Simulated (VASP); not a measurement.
A run of VASP 6.6.1:

File INCAR:

```
PREC = Accurate
ENCUT = 520
EDIFF = 1E-6
ISMEAR = 0
SIGMA = 0.020999999999999998
LREAL = F
LASPH = T
NELM = 120
ALGO = Fast
ISIF = 2
LWAVE = F
LCHARG = F
ISPIN = 2
MAGMOM = 0 0 3
LORBIT = 11
LMAXMIX = 4
GGA = PE
NBANDS = 24
```

The input KPOINTS:

```
Automatic mesh
0
Gamma
  8 8 4
```

The input POSCAR:

```
CrBr2
1.0
    3.7446690000     -1.8310550000      0.0000000000
    3.7446690000      1.8310550000      0.0000000000
   -0.7268470000      0.0000000000      6.4659460000
Br Cr
2 1
Direct
    0.3542260000      0.3542260000      0.7667720000
    0.6457740000      0.6457740000      0.2332280000
    0.0000000000      0.0000000000      0.0000000000
```

Potentials or basis: VASP PAW PBE potentials, release 64 (Br, Cr_pv).

Run with:

```console
$ cat potpaw_PBE.64/Br/POTCAR potpaw_PBE.64/Cr_pv/POTCAR > POTCAR
$ mpirun -np 1 vasp_std > vasp.out
```

Hardware: 1 thread of Intel(R) Xeon(R) 6975P-C (Granite Rapids), on a shared host.

**Question.** Estimate the wall time of this run.

**Answer.** Run time: 2.2 min on 1 thread of Intel(R) Xeon(R) 6975P-C (Granite Rapids), on a shared host, peak memory 0.41 GiB. Counts: scf iterations 16, k points 78.
